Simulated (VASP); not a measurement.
# Li3Sn in VASP: a series of runs

The runs below take Li3Sn through single point, relaxation of the atoms, with PBEsol.

Program: VASP 6.6.1. These are calculated values, not measurements. Logs are shortened: lines on timing, memory, paths and dates and some standing lists are left out, and cuts for length are marked.

### Step 1. The cell of the first run

The typed cell holds 4 atoms: a = 4.627 Å, b = 4.627 Å, c = 4.627 Å, α = 60.00°, β = 60.00°, γ = 60.00°.

### Step 2. Single point, PBEsol

File INCAR:

```
SYSTEM = Li3Sn
  PREC = Accurate
  ENCUT = 750
  EDIFF = 1E-6
  ISMEAR = 0
  SIGMA = 0.1
  LREAL = .False.
  LASPH = .True.
  NELM = 120
  ALGO = Normal
  ISIF = 2
  LWAVE = .False.
  LCHARG = .False.
  GGA = PS
  NBANDS = 20
  GGA_COMPAT = .False.
```

File KPOINTS:

```
regular mesh
0
Gamma
  4 4 4
  0 0 0
```

File POSCAR:

```
Li3Sn
1.0
    0.0000000000      3.2718720000      3.2718720000
    3.2718720000      0.0000000000      3.2718720000
    3.2718720000      3.2718720000      0.0000000000
Li Sn
3 1
Direct
    0.2386099373      0.2644605016      0.2472759417
    0.7383831167      0.7638618110      0.7476108089
    0.4892531943      0.5146555937      0.4963813002
   -0.0119256618      0.0145323954     -0.0026336587
```

Potentials or basis: VASP PAW PBE potentials, release 64 (Li_sv, Sn_d).

Started as:

```sh
> cat potpaw_PBE.64/Li_sv/POTCAR potpaw_PBE.64/Sn_d/POTCAR > POTCAR
> mpirun -np 1 vasp_std > vasp.out
```

OUTCAR:

```text
SYSTEM = Li3Sn
   PREC = Accurate
   ENCUT = 750
   EDIFF = 1E-6
   ISMEAR = 0
   LREAL = .False.
   LASPH = .True.
   NELM = 120
   ISIF = 2
   GGA = PS

 ion  position               nearest neighbor table
   1  0.239  0.264  0.247-   4 2.83   4 2.83   4 2.83   4 2.83
   2  0.738  0.764  0.748-   4 2.83   4 2.83   4 2.83   4 2.83
   3  0.489  0.515  0.496-
   4  0.988  0.015  0.997-   2 2.83   1 2.83   1 2.83   1 2.83   2 2.83   2 2.83   2 2.83   1 2.83

  LATTYP: Found a face centered cubic cell.
 ALAT       =     6.5437440000

  Lattice vectors:

 A1 = (   0.0000000000,   3.2718720000,   3.2718720000)
 A2 = (   3.2718720000,   0.0000000000,   3.2718720000)
 A3 = (   3.2718720000,   3.2718720000,   0.0000000000)

Analysis of symmetry for initial positions (statically):
=====================================================================
 Subroutine PRICEL returns:
 Original cell was already a primitive cell.

 Routine SETGRP: Setting up the symmetry group for a
 face centered cubic supercell.

 Subroutine GETGRP returns: Found  1 space group operations
 (whereof  1 operations were pure point group operations)
 out of a pool of 48 trial point group operations.

The static configuration has the point symmetry C_1 .

Analysis of symmetry for dynamics (positions and initial velocities):
=====================================================================
 Subroutine PRICEL returns:
 Original cell was already a primitive cell.

 Routine SETGRP: Setting up the symmetry group for a
 face centered cubic supercell.

 Subroutine GETGRP returns: Found  1 space group operations
 (whereof  1 operations were pure point group operations)
 out of a pool of 48 trial point group operations.

The dynamic configuration has the point symmetry C_1 .

 Subroutine INISYM returns: Found  1 space group operations
 (whereof  1 operations are pure point group operations),
 and found     1 'primitive' translations

----------------------------------------------------------------------------------------

                                     Primitive cell

  volume of cell :      70.0517

  direct lattice vectors                    reciprocal lattice vectors
     0.000000000  3.271872000  3.271872000    -0.152817714  0.152817714  0.152817714
     3.271872000  0.000000000  3.271872000     0.152817714 -0.152817714  0.152817714
     3.271872000  3.271872000  0.000000000     0.152817714  0.152817714 -0.152817714

  length of vectors
     4.627125757  4.627125757  4.627125757     0.264688045  0.264688045  0.264688045

  position of ions in fractional coordinates (direct lattice)
     0.238609937  0.264460502  0.247275942
     0.738383117  0.763861811  0.747610809
     0.489253194  0.514655594  0.496381300
     0.988074338  0.014532395  0.997366341

  ion indices of the primitive-cell ions
   primitive index   ion index
                 1           1
                 2           2
                 3           3
                 4           4

----------------------------------------------------------------------------------------

 KPOINTS: regular mesh

Automatic generation of k-mesh.
 Grid dimensions read from file:
 generate k-points for:    4    4    4

 Generating k-lattice:

  Cartesian coordinates                     Fractional coordinates (reciprocal lattice)
    -0.038204429  0.038204429  0.038204429     0.250000000  0.000000000  0.000000000
     0.038204429 -0.038204429  0.038204429     0.000000000  0.250000000  0.000000000
     0.038204429  0.038204429 -0.038204429     0.000000000  0.000000000  0.250000000

  Length of vectors
     0.066172011  0.066172011  0.066172011

  Shift w.r.t. Gamma in fractional coordinates (k-lattice)
     0.000000000  0.000000000  0.000000000

 Subroutine IBZKPT returns following result:
 ===========================================

 Found     36 irreducible k-points:

 Following reciprocal coordinates:
            Coordinates               Weight
  0.000000  0.000000  0.000000      1.000000
  0.250000  0.000000  0.000000      2.000000
  0.000000  0.250000  0.000000      2.000000
  0.000000  0.000000  0.250000      2.000000
  0.250000  0.250000  0.250000      2.000000
  0.500000  0.000000  0.000000      1.000000
[... 16 lines left out ...]
  0.250000  0.500000  0.500000      2.000000
  0.500000  0.000000  0.250000      2.000000
 [... further k-points ...]
   k-points           NKPTS =     36   k-points in BZ     NKDIM =     36   number of bands    NBANDS=     20
   number of dos      NEDOS =    301   number of ions     NIONS =      4
   total plane-waves  NPLWV =  74088
   dimension x,y,z NGX =    42 NGY =   42 NGZ =   42
   dimension x,y,z NGXF=    84 NGYF=   84 NGZF=   84
   ions per type =               3   1
   NGX,Y,Z   is equivalent  to a cutoff of  15.09, 15.09, 15.09 a.u.
   NGXF,Y,Z  is equivalent  to a cutoff of  30.18, 30.18, 30.18 a.u.
 SYSTEM =  Li3Sn
   PREC   = accura    normal or accurate (medium, high low for compatibility)
   ISTART =      0    job   : 0-new  1-cont  2-samecut
   ICHARG =      2    charge: 1-file 2-atom 10-const
   ISPIN  =      1    spin polarized calculation?
   LNONCOLLINEAR =      F non collinear calculations
   LSORBIT =      F    spin-orbit coupling
   LASPH  =      T    aspherical Exc in radial PAW
   ENCUT  =  750.0 eV  55.12 Ry    7.42 a.u.  10.33 10.33 10.33*2*pi/ulx,y,z
   NELM   =    120;   NELMIN=  2; NELMDL= -5     # of ELM steps
   EDIFF  = 0.1E-05   stopping-criterion for ELM
   LREAL  =      F    real-space projection
   EDIFFG = 0.1E-04   stopping-criterion for IOM
   NSW    =      0    number of steps for IOM
   IBRION =     -1    ionic relax: 0-MD 1-quasi-New 2-CG
   NFREE  =      0    steps in history (QN), initial steepest desc. (CG)
   ISIF   =      2    stress and relaxation
   ISYM   =      2    0-nonsym 1-usesym 2-fastsym
   POTIM  = 0.5000    time-step for ionic-motion
   TEBEG  =    0.0;   TEEND  =   0.0 temperature during run
   PSTRESS=    0.0 pullay stress
   NELECT =      23.0000    total number of electrons
   NUPDOWN=      -1.0000    fix difference up-down
   EMIN   =  10.00;   EMAX   =-10.00  energy-range for DOS
   EFERMI =   0.00;   METHOD = LEGACY
   ISMEAR =     0;   SIGMA  =   0.10  broadening in eV -4-tet -1-fermi 0-gaus
   EFERMI_NEDOS =   21; number of points for ismear=-14 and -15
   IALGO  =     38    algorithm
   IMIX   =      4    mixing-type and parameters
     AMIX     =   0.40;   BMIX     =  1.00
     AMIX_MAG =   1.60;   BMIX_MAG =  1.00
  volume/ion in A,a.u.               =      17.51       118.18
  Fermi-wavevector in a.u.,A,eV,Ry     =   1.129391  2.134240 17.354570  1.275525
  Thomas-Fermi vector in A             =   2.266085
   LORBIT       =      0    0 simple, 1 ext, 2 COOP (PROOUT), +10 PAW based schemes
   GGA     = PS    functional components
   LHFCALC =     F    Hartree Fock is set to
   AEXX    =    0.0000 exact exchange contribution
   IVDW    =     0    specifies the selected vdW correction
   LEPSILON=     F    determine dielectric tensor
   LRPA    =     F    only Hartree local field effects (RPA)
 non-spin polarized calculation
 Gauss-broadening in eV      SIGMA  =   0.10
  energy-cutoff  :      750.00
  volume of cell :       70.05
 maximum number of plane-waves:      3294
 NGX is ok and might be reduce to    42
   NGX = 21   NGY = 21   NGZ = 21

 number of electron      22.9999998 magnetization

 Free energy of the ion-electron system (eV)
  ---------------------------------------------------
  ext. energy  EPLUGINS =         0.00000000
  ---------------------------------------------------
  free energy    TOTEN  =       -11.86063682 eV

  energy without entropy =      -11.85025442  energy(sigma->0) =      -11.85544562

 E-fermi :   3.9211     XC(G=0):  -8.8820

 val. band max:        3.9074890561   @ k =  -0.2500   0.2500   0.0000
 cond. band min:       4.1499890247   @ k =   0.5000   0.0000   0.0000
 fundamental gap:      0.2424999686
 Fermi energy:         3.9210802768

 k-point     1 :       0.0000    0.0000    0.0000
  band No.  band energies     occupation
      1     -41.9511      2.00000
      2     -41.3843      2.00000
      3     -41.3751      2.00000
      4     -16.8282      2.00000
      5     -16.8282      2.00000
      6     -16.8281      2.00000
[... 12 lines left out ...]
     19       9.0422      0.00000
     20      11.5125      0.00000

 k-point     2 :       0.2500    0.0000    0.0000
  band No.  band energies     occupation
      1     -41.9508      2.00000
      2     -41.3831      2.00000
      3     -41.3765      2.00000
      4     -16.8260      2.00000
      5     -16.8260      2.00000
      6     -16.8259      2.00000
[... 12 lines left out ...]
     19      10.9358      0.00000
     20      13.7371      0.00000

 k-point     3 :       0.0000    0.2500    0.0000
  band No.  band energies     occupation
      1     -41.9508      2.00000
      2     -41.3831      2.00000
      3     -41.3765      2.00000
      4     -16.8260      2.00000
      5     -16.8260      2.00000
      6     -16.8259      2.00000
[... 12 lines left out ...]
     19      10.9361      0.00000
     20      13.7569      0.00000

 k-point     4 :       0.0000    0.0000    0.2500
  band No.  band energies     occupation
      1     -41.9508      2.00000
      2     -41.3831      2.00000
      3     -41.3765      2.00000
      4     -16.8260      2.00000
      5     -16.8260      2.00000
      6     -16.8259      2.00000
[... 12 lines left out ...]
     19      10.9354      0.00000
     20      13.7272      0.00000

 k-point     5 :       0.2500    0.2500    0.2500
  band No.  band energies     occupation
      1     -41.9508      2.00000
      2     -41.3831      2.00000
      3     -41.3765      2.00000
      4     -16.8260      2.00000
      5     -16.8260      2.00000
      6     -16.8259      2.00000
[... 12 lines left out ...]
     19      10.9352      0.00000
     20      13.7197      0.00000

 k-point     6 :       0.5000    0.0000    0.0000
  band No.  band energies     occupation
      1     -41.9505      2.00000
      2     -41.3800      2.00000
      3     -41.3797      2.00000
      4     -16.8243      2.00000
      5     -16.8242      2.00000
      6     -16.8237      2.00000
[... 12 lines left out ...]
     19      12.7918      0.00000
     20      12.7943      0.00000

 k-point     7 :       0.0000    0.5000    0.0000
  band No.  band energies     occupation
      1     -41.9505      2.00000
      2     -41.3800      2.00000
      3     -41.3798      2.00000
      4     -16.8243      2.00000
      5     -16.8243      2.00000
      6     -16.8237      2.00000
[... 12 lines left out ...]
     19      12.7931      0.00000
     20      12.7946      0.00000
[... 277 lines left out ...]
 k-point    20 :       0.5000    0.5000    0.2500
  band No.  band energies     occupation
      1     -41.9504      2.00000
      2     -41.3810      2.00000
      3     -41.3788      2.00000
      4     -16.8258      2.00000
      5     -16.8214      2.00000
      6     -16.8214      2.00000
[... 12 lines left out ...]
     19      13.2957      0.00000
     20      13.9911      0.00000

 k-point    21 :       0.0000    0.2500    0.5000
  band No.  band energies     occupation
      1     -41.9504      2.00000
      2     -41.3810      2.00000
      3     -41.3788      2.00000
      4     -16.8258      2.00000
      5     -16.8214      2.00000
      6     -16.8214      2.00000
[... 12 lines left out ...]
     19      13.2967      0.00000
     20      13.9982      0.00000

 k-point    22 :      -0.2500    0.2500   -0.2500
  band No.  band energies     occupation
      1     -41.9504      2.00000
      2     -41.3810      2.00000
      3     -41.3788      2.00000
      4     -16.8258      2.00000
      5     -16.8214      2.00000
      6     -16.8214      2.00000
[... 12 lines left out ...]
     19      13.2958      0.00000
     20      13.9914      0.00000

 k-point    23 :       0.2500    0.5000    0.5000
  band No.  band energies     occupation
      1     -41.9504      2.00000
      2     -41.3810      2.00000
      3     -41.3788      2.00000
      4     -16.8258      2.00000
      5     -16.8214      2.00000
      6     -16.8214      2.00000
[... 12 lines left out ...]
     19      13.2963      0.00000
     20      13.9918      0.00000

 k-point    24 :       0.5000    0.0000    0.2500
  band No.  band energies     occupation
      1     -41.9504      2.00000
      2     -41.3810      2.00000
      3     -41.3788      2.00000
      4     -16.8258      2.00000
      5     -16.8214      2.00000
      6     -16.8214      2.00000
[... 12 lines left out ...]
     19      13.2959      0.00000
     20      13.9915      0.00000

 [... further k-points ...]
[... 5 lines left out ...]
  --------------------------------------------------------------------------------------
  -------------------------------------------------------------------------------------
  Total       -0.3024521     -0.3024181     -0.3023043     -0.0029710     -0.0009067      0.0003800
  in kB       -6.9174865     -6.9167078     -6.9141062     -0.0679503     -0.0207370      0.0086918
  external PRESSURE =      -6.9161002 kB  Pullay stress =       0.0000000 kB

 VOLUME and BASIS-vectors are now :
 -----------------------------------------------------------------------------
  energy-cutoff  :      750.00
  volume of cell :       70.05
      direct lattice vectors                 reciprocal lattice vectors
     0.000000000  3.271872000  3.271872000    -0.152817714  0.152817714  0.152817714
     3.271872000  0.000000000  3.271872000     0.152817714 -0.152817714  0.152817714
     3.271872000  3.271872000  0.000000000     0.152817714  0.152817714 -0.152817714

 POSITION                                       TOTAL-FORCE (eV/Angst)
 -----------------------------------------------------------------------------------
      1.67434      1.58976      1.64598        -0.000617     -0.003337     -0.001058
      4.94534      4.86198      4.91515         0.001666     -0.004332      0.006190
      3.30798      3.22487      3.28466         0.003668      0.001121     -0.007180
      3.31080      6.49611      3.28040        -0.004718      0.006548      0.002048
 -----------------------------------------------------------------------------------
    total drift:                                0.000033      0.000031      0.000168

  FREE ENERGIE OF THE ION-ELECTRON SYSTEM (eV)
  ---------------------------------------------------
  free  energy   TOTEN  =       -11.8606368220 eV

  energy  without entropy=      -11.8502544153  energy(sigma->0) =      -11.85544562
```

It took 70 s on 1 thread of Intel Xeon Platinum 8259CL at 2.50GHz (Skylake/Cascade Lake), shared host; peak memory 0.29 GiB.

Results:

- Free energy: -11.8606 eV
- Pressure: -0.7 GPa
- Largest force: 0.008 eV/Å
- Band gap on the k mesh: zero (an odd number of electrons rules out a gap without spin polarisation)

Forces in eV/Å, atoms in the order of the input:
```
Li  -0.001 -0.003 -0.001
Li   0.002 -0.004  0.006
Li   0.004  0.001 -0.007
Sn  -0.005  0.007  0.002
```

Caveat: the k points lie up to 0.42 Å⁻¹ apart, too coarse for converged energies and pressures of a metal; the PAW data sets were made with another functional, which shifts forces and pressure a little; spin-orbit coupling is left out, which moves the levels of the heavy elements.

### Step 3. Relaxation of the atoms, PBEsol

File INCAR:

```
SYSTEM = Li3Sn
ALGO = Normal
EDIFF = 1E-7
EDIFFG = -0.01
ENCUT = 650
GGA = PS
GGA_COMPAT = .FALSE.
IBRION = 2
ISIF = 2
ISMEAR = 0
LASPH = .TRUE.
LCHARG = .FALSE.
LREAL = .FALSE.
LWAVE = .FALSE.
NELM = 120
NELMIN = 4
NSW = 80
PREC = Accurate
SIGMA = 0.1
```

File KPOINTS:

```
k-points
0
G
  4 4 4
  0 0 0
```

File POSCAR:

```
Li3Sn
1.0
    0.0000000000      3.2718720000      3.2718720000
    3.2718720000      0.0000000000      3.2718720000
    3.2718720000      3.2718720000      0.0000000000
Li Sn
3 1
Direct
    0.2500000000      0.2500000000      0.2500000000
    0.7500000000      0.7500000000      0.7500000000
    0.5000000000      0.5000000000      0.5000000000
    0.0000000000      0.0000000000      0.0000000000
```

Potentials or basis: VASP PAW PBE potentials, release 64 (Li_sv, Sn_d).

Started as:

```sh
> cat potpaw_PBE.64/Li_sv/POTCAR potpaw_PBE.64/Sn_d/POTCAR > POTCAR
> mpirun -np 1 vasp_std > vasp.out
```

OUTCAR:

```text
SYSTEM = Li3Sn
   EDIFF = 1E-7
   EDIFFG = -0.01
   ENCUT = 650
   GGA = PS
   IBRION = 2
   ISIF = 2
   ISMEAR = 0
   LASPH = .TRUE.
   LREAL = .FALSE.
   NELM = 120
   NELMIN = 4
   NSW = 80
   PREC = Accurate

 ion  position               nearest neighbor table
   1  0.250  0.250  0.250-   4 2.83   4 2.83   4 2.83   4 2.83
   2  0.750  0.750  0.750-   4 2.83   4 2.83   4 2.83   4 2.83
   3  0.500  0.500  0.500-
[... 328 lines left out ...]
  Direction    XX          YY          ZZ          XY          YZ          ZX
  --------------------------------------------------------------------------------------
  -------------------------------------------------------------------------------------
  Total       -0.3232606     -0.3232606     -0.3232606     -0.0000000     -0.0000000     -0.0000000
  in kB       -7.3934043     -7.3934043     -7.3934043     -0.0000000     -0.0000000     -0.0000000
  external PRESSURE =      -7.3934043 kB  Pullay stress =       0.0000000 kB

 VOLUME and BASIS-vectors are now :
 -----------------------------------------------------------------------------
  energy-cutoff  :      650.00
  volume of cell :       70.05
      direct lattice vectors                 reciprocal lattice vectors
     0.000000000  3.271872000  3.271872000    -0.152817714  0.152817714  0.152817714
     3.271872000  0.000000000  3.271872000     0.152817714 -0.152817714  0.152817714
     3.271872000  3.271872000  0.000000000     0.152817714  0.152817714 -0.152817714

 POSITION                                       TOTAL-FORCE (eV/Angst)
 -----------------------------------------------------------------------------------
      1.63594      1.63594      1.63594        -0.000000     -0.000000     -0.000000
      4.90781      4.90781      4.90781         0.000000      0.000000      0.000000
      3.27187      3.27187      3.27187         0.000000      0.000000      0.000000
      0.00000      0.00000      0.00000         0.000000      0.000000      0.000000
 -----------------------------------------------------------------------------------
    total drift:                               -0.000000      0.000000      0.000000

  FREE ENERGIE OF THE ION-ELECTRON SYSTEM (eV)
  ---------------------------------------------------
  free  energy   TOTEN  =       -11.8606610826 eV

  energy  without entropy=      -11.8502784234  energy(sigma->0) =      -11.85546975

 reached required accuracy - stopping structural energy minimisation
```

CONTCAR:

```text
Li3Sn
   1.00000000000000
     0.0000000000000000    3.2718720000000001    3.2718720000000001
     3.2718720000000001    0.0000000000000000    3.2718720000000001
     3.2718720000000001    3.2718720000000001    0.0000000000000000
  Li              Sn
     3     1
Direct
     0.2500000000000000    0.2500000000000000    0.2500000000000000
     0.7500000000000000    0.7500000000000000    0.7500000000000000
     0.5000000000000000    0.5000000000000000    0.5000000000000000
     0.0000000000000000    0.0000000000000000    0.0000000000000000

  0.00000000E+00  0.00000000E+00  0.00000000E+00
  0.00000000E+00  0.00000000E+00  0.00000000E+00
  0.00000000E+00  0.00000000E+00  0.00000000E+00
  0.00000000E+00  0.00000000E+00  0.00000000E+00
```

Wall time 15 s (1 thread of Intel Xeon Platinum 8259CL at 2.50GHz (Skylake/Cascade Lake), shared host); peak memory 0.23 GiB.

Results:

```yaml
Free_energy: -11.8607 eV
Pressure_after_relaxing: -0.7 GPa
Band_gap_on_the_k_mesh: zero (an odd number of electrons rules out a gap without spin polarisation)
```

Final structure:
```
Li Sn
1.0
     0.00000    3.27187    3.27187
     3.27187    0.00000    3.27187
     3.27187    3.27187    0.00000
Li Sn
3 1
Direct
  0.25000 0.25000 0.25000
  0.75000 0.75000 0.75000
  0.50000 0.50000 0.50000
  0.00000 0.00000 0.00000
```

Levels at points of the mesh, in eV from the Fermi level:
```csv
k point,band 9,band 10,band 11,band 12,band 13,band 14,band 15
"(0.00, 0.00, 0.00)",-8.01,1.03,1.03,1.03,3.16,3.16,3.16
"(0.50, 0.00, 0.00)",-7.08,-3.40,0.23,0.23,2.38,2.38,3.05
"(0.50, 0.50, 0.00)",-6.69,-2.87,-1.59,-1.59,1.09,3.24,7.78
```

Caveat: the k points lie up to 0.42 Å⁻¹ apart, too coarse for converged energies and pressures of a metal; the relaxation stopped at its first step, so nothing moved; the PAW data sets were made with another functional, which shifts forces and pressure a little; spin-orbit coupling is left out, which moves the levels of the heavy elements.

The gap in the log of VASP goes by the Fermi energy; the results here count the filled bands.